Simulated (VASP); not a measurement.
# NaAg3: single point with PBEsol

The system is NaAg3.

```
Na Ag
1.0
     4.24419    0.00000    0.00000
     0.00000    4.24419    0.00000
     0.00000    0.00000    4.24419
Na Ag
1 3
Direct
  0.00000 0.00000 0.00000
  0.00000 0.50000 0.50000
  0.50000 0.00000 0.50000
  0.50000 0.50000 0.00000
```

| Property | Result |
| --- | --- |
| Program | VASP 6.6.1 |
| Task | single point |
| Functional | PBEsol |
| Potentials or basis | VASP PAW PBE potentials, release 64 (Na_pv, Ag) |
| Cutoff | 520 eV |
| k mesh | 5 × 5 × 5 |
| Occupations | methfessel-paxton, width 0.1 eV |
| Spin | no spin polarisation |

```yaml
Pressure: -3.9 GPa
Band_gap_on_the_k_mesh: zero (band 20 reaches 7.68 eV, above the bottom of band 21 at 5.23 eV)
```

Levels at points of the mesh, in eV from the Fermi level:
| k point | band 15 | band 16 | band 17 | band 18 | band 19 | band 20 | band 21 | band 22 | band 23 | band 24 |
| --- | --- | --- | --- | --- | --- | --- | --- | --- | --- | --- |
| (0.00, 0.00, 0.00) | -3.32 | -3.02 | -2.77 | -2.77 | -2.77 | 2.17 | 2.17 | 2.17 | 4.87 | 4.87 |

Wall time 34 s on 1 thread of Intel Xeon 8259CL (shared host), peak memory 0.15 GiB.

Caveat: the PAW data sets were made with another functional, which shifts forces and pressure a little.
